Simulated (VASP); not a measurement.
# Co3W (Pm-3m) in VASP: further runs, part 2 of 2

VASP 6.6.1. The steps go on from the part before.

## 3. Relaxation of cell and atoms, BLYP+D3(BJ), collinear spin, ferromagnetic start

Input file INCAR:

```
SYSTEM = Co3W
PREC = Accurate ; ENCUT = 600
EDIFF = 1E-6 ; ISMEAR = -1
SIGMA = 0.01 ; LREAL = .FALSE.
LASPH = .TRUE. ; NELM = 150
ALGO = Normal ; ISIF = 3
LWAVE = .FALSE. ; LCHARG = .FALSE.
ISPIN = 2 ; MAGMOM = 2.5 2.5 2.5 0
LORBIT = 11 ; LMAXMIX = 4
GGA = B5 ; ALDAX = 1.0
AGGAX = 1.0 ; AGGAC = 1.0
ALDAC = 0.0 ; IVDW = 12
VDW_S6 = 1.0 ; VDW_S8 = 2.6996
VDW_A1 = 0.4298 ; VDW_A2 = 4.2359
IBRION = 2 ; NSW = 60
EDIFFG = -0.01
```

Input file KPOINTS:

```
Automatic mesh
0
G
  8 8 8
  0 0 0
```

Input file POSCAR:

```
Co3W
1.0
    3.5668730000      0.0000000000      0.0000000000
    0.0000000000      3.5668730000      0.0000000000
    0.0000000000      0.0000000000      3.5668730000
Co W
3 1
Direct
    0.5000000000      0.5000000000      0.0000000000
    0.0000000000      0.5000000000      0.5000000000
    0.5000000000      0.0000000000      0.5000000000
    0.0000000000      0.0000000000      0.0000000000
```

Potentials or basis: VASP PAW PBE potentials, release 64 (Co, W_sv).

On the command line:

```bash
cat potpaw_PBE.64/Co/POTCAR potpaw_PBE.64/W_sv/POTCAR > POTCAR
mpirun -np 1 vasp_std > vasp.out
```

OUTCAR:

```text
SYSTEM = Co3W
   PREC = Accurate
   ENCUT = 600
   EDIFF = 1E-6
   ISMEAR = -1
   LREAL = .FALSE.
   LASPH = .TRUE.
   NELM = 150
   ISIF = 3
   ISPIN = 2
   LORBIT = 11
   GGA = B5
   IVDW = 12
   IBRION = 2
   NSW = 60
   EDIFFG = -0.01
 IVDW          = 12

 ion  position               nearest neighbor table
   1  0.500  0.500  0.000-   2 2.52   3 2.52   4 2.52   2 2.52   3 2.52   3 2.52   4 2.52   3 2.52
                             2 2.52   4 2.52   2 2.52   4 2.52
   2  0.000  0.500  0.500-   1 2.52   3 2.52   4 2.52   1 2.52   4 2.52   3 2.52   4 2.52   4 2.52
                             1 2.52   3 2.52   1 2.52   3 2.52
   3  0.500  0.000  0.500-   1 2.52   2 2.52   4 2.52   1 2.52   4 2.52   1 2.52   2 2.52   1 2.52
                             2 2.52   4 2.52   4 2.52   2 2.52
   4  0.000  0.000  0.000-   1 2.52   2 2.52   3 2.52   2 2.52   3 2.52   1 2.52   2 2.52   2 2.52
                             1 2.52   3 2.52   3 2.52   1 2.52

  LATTYP: Found a simple cubic cell.
 ALAT       =     3.5668730000

  Lattice vectors:

 A1 = (   3.5668730000,   0.0000000000,   0.0000000000)
 A2 = (   0.0000000000,   3.5668730000,   0.0000000000)
 A3 = (   0.0000000000,   0.0000000000,   3.5668730000)

Analysis of symmetry for initial positions (statically):
=====================================================================
 Subroutine PRICEL returns:
 Original cell was already a primitive cell.

 Routine SETGRP: Setting up the symmetry group for a
 simple cubic supercell.

 Subroutine GETGRP returns: Found 48 space group operations
 (whereof 48 operations were pure point group operations)
 out of a pool of 48 trial point group operations.

[... 265 lines left out ...]

 Free energy of the ion-electron system (eV)
  ---------------------------------------------------
  ext. energy  EPLUGINS =         0.00000000
  ---------------------------------------------------
  free energy    TOTEN  =       -29.48109460 eV

  energy without entropy =      -29.48038933  energy(sigma->0) =      -29.48074197

 E-fermi :  12.0799     XC(G=0): -13.2248

 val. band max:       12.0726967009   @ k =   0.5000   0.5000   0.2500
 cond. band min:      12.0874343042   @ k =   0.1250   0.1250   0.0000
 fundamental gap:      0.0147376034
 Fermi energy:        12.0798745525

 spin component 1

 k-point     1 :       0.0000    0.0000    0.0000
  band No.  band energies     occupation
      1     -61.9983      1.00000
      2     -26.4562      1.00000
      3     -26.4562      1.00000
      4     -26.4562      1.00000
      5       2.7741      1.00000
      6       6.1445      1.00000
[... 733 lines left out ...]
     27      16.7184      0.00000
     28      17.3084      0.00000

 [... further k-points ...]

 spin component 2

 k-point     1 :       0.0000    0.0000    0.0000
  band No.  band energies     occupation
      1     -62.0447      1.00000
      2     -26.5163      1.00000
      3     -26.5163      1.00000
      4     -26.5163      1.00000
      5       2.7517      1.00000
      6       6.2023      1.00000
[... 770 lines left out ...]
  FREE ENERGIE OF THE ION-ELECTRON SYSTEM (eV)
  ---------------------------------------------------
  free  energy   TOTEN  =       -34.3635765164 eV

  energy  without entropy=      -34.3628712504  energy(sigma->0) =      -34.36322388

 reached required accuracy - stopping structural energy minimisation

 total charge

# of ion       s       p       d       tot
------------------------------------------
    1        0.511   0.580   7.431   8.523
    2        0.511   0.580   7.431   8.523
    3        0.511   0.580   7.431   8.523
    4        2.449   6.321   3.344  12.114
--------------------------------------------------
tot          3.982   8.062  25.638  37.682

 magnetization (x)

# of ion       s       p       d       tot
------------------------------------------
    1       -0.003  -0.012   0.309   0.294
    2       -0.003  -0.012   0.309   0.294
    3       -0.003  -0.012   0.309   0.294
    4       -0.004  -0.012  -0.099  -0.114
--------------------------------------------------
tot         -0.014  -0.047   0.828   0.767
```

OSZICAR:

```text
N       E                     dE             d eps       ncg     rms          rms(c)
DAV:   1     0.346202322322E+03    0.34620E+03   -0.20613E+04  3944   0.211E+03
DAV:   2    -0.746942372845E+01   -0.35367E+03   -0.34165E+03  3936   0.453E+02
[... 28 lines left out ...]
DAV:   3    -0.294818615991E+02    0.10824E-01   -0.43340E-02  4776   0.264E+00    0.268E-01
DAV:   4    -0.294812381457E+02    0.62345E-03   -0.26539E-03  4712   0.472E-01    0.187E-01
DAV:   5    -0.294811677463E+02    0.70399E-04   -0.74218E-05  5432   0.717E-02    0.135E-01
DAV:   6    -0.294810948805E+02    0.72866E-04   -0.11836E-04  5152   0.848E-02    0.173E-02
DAV:   7    -0.294810948609E+02    0.19638E-07   -0.10081E-05  3936   0.275E-02    0.493E-03
DAV:   8    -0.294810945995E+02    0.26140E-06   -0.53536E-07  1960   0.860E-03
   3 F= -.34363577E+02 E0= -.34363224E+02  d E =-.171982E-03  mag=     0.7349
```

CONTCAR:

```text
Co3W
   1.00000000000000
     3.5694114336396159   -0.0000000000000000   -0.0000000000000000
     0.0000000000000000    3.5694114336396159   -0.0000000000000000
    -0.0000000000000000    0.0000000000000000    3.5694114336396159
  Co              W
     3     1
Direct
     0.5000000000000000    0.5000000000000000    0.0000000000000000
     0.0000000000000000    0.5000000000000000    0.5000000000000000
     0.5000000000000000    0.0000000000000000    0.5000000000000000
     0.0000000000000000    0.0000000000000000    0.0000000000000000

  0.00000000E+00  0.00000000E+00  0.00000000E+00
  0.00000000E+00  0.00000000E+00  0.00000000E+00
  0.00000000E+00  0.00000000E+00  0.00000000E+00
  0.00000000E+00  0.00000000E+00  0.00000000E+00
```

Wall time 2 min (1 thread of Intel Xeon 6975P-C (Granite Rapids), shared host); peak memory 0.24 GiB.

What came out:

- Free energy: -34.3636 eV
- Relaxed volume: 11.37 Å³/atom
- Relaxed cell: a = 3.569 Å, b = 3.569 Å, c = 3.569 Å, α = 90.00°, β = 90.00°, γ = 90.00°
- Space group after relaxing (to 0.05 Å): Pm-3m (No. 221)
- Energy gained by relaxing: 0.0 meV/atom
- Ionic steps: 3
- Pressure after relaxing: 0.0 GPa
- Net moment: 0.74 μB per cell
- Site moments: Co +0.29; W -0.11 μB
- Valence electrons inside the program's atomic spheres: Co 8.52; W 12.11
- Dispersion energy per atom: -1.221 eV

Step by step:
```
step  energy change (eV)  largest force (eV/Å)  pressure (GPa)  volume (Å³)
   1              0.0000                0.0000            0.62        45.38
   2              0.0006                0.0000           -1.31        45.67
   3             -0.0002                0.0000            0.00        45.48
```

Final structure:
```
CELL_PARAMETERS angstrom
3.56941 0.00000 0.00000
0.00000 3.56941 0.00000
0.00000 0.00000 3.56941
ATOMIC_POSITIONS crystal
Co 0.50000 0.50000 0.00000
Co 0.00000 0.50000 0.50000
Co 0.50000 0.00000 0.50000
W 0.00000 0.00000 0.00000
```

Caveat: the PAW data sets were made with another functional, which shifts forces and pressure a little; spin-orbit coupling is left out, which moves the levels of the heavy elements; pairwise dispersion overbinds metals, which lowers pressure and volume.
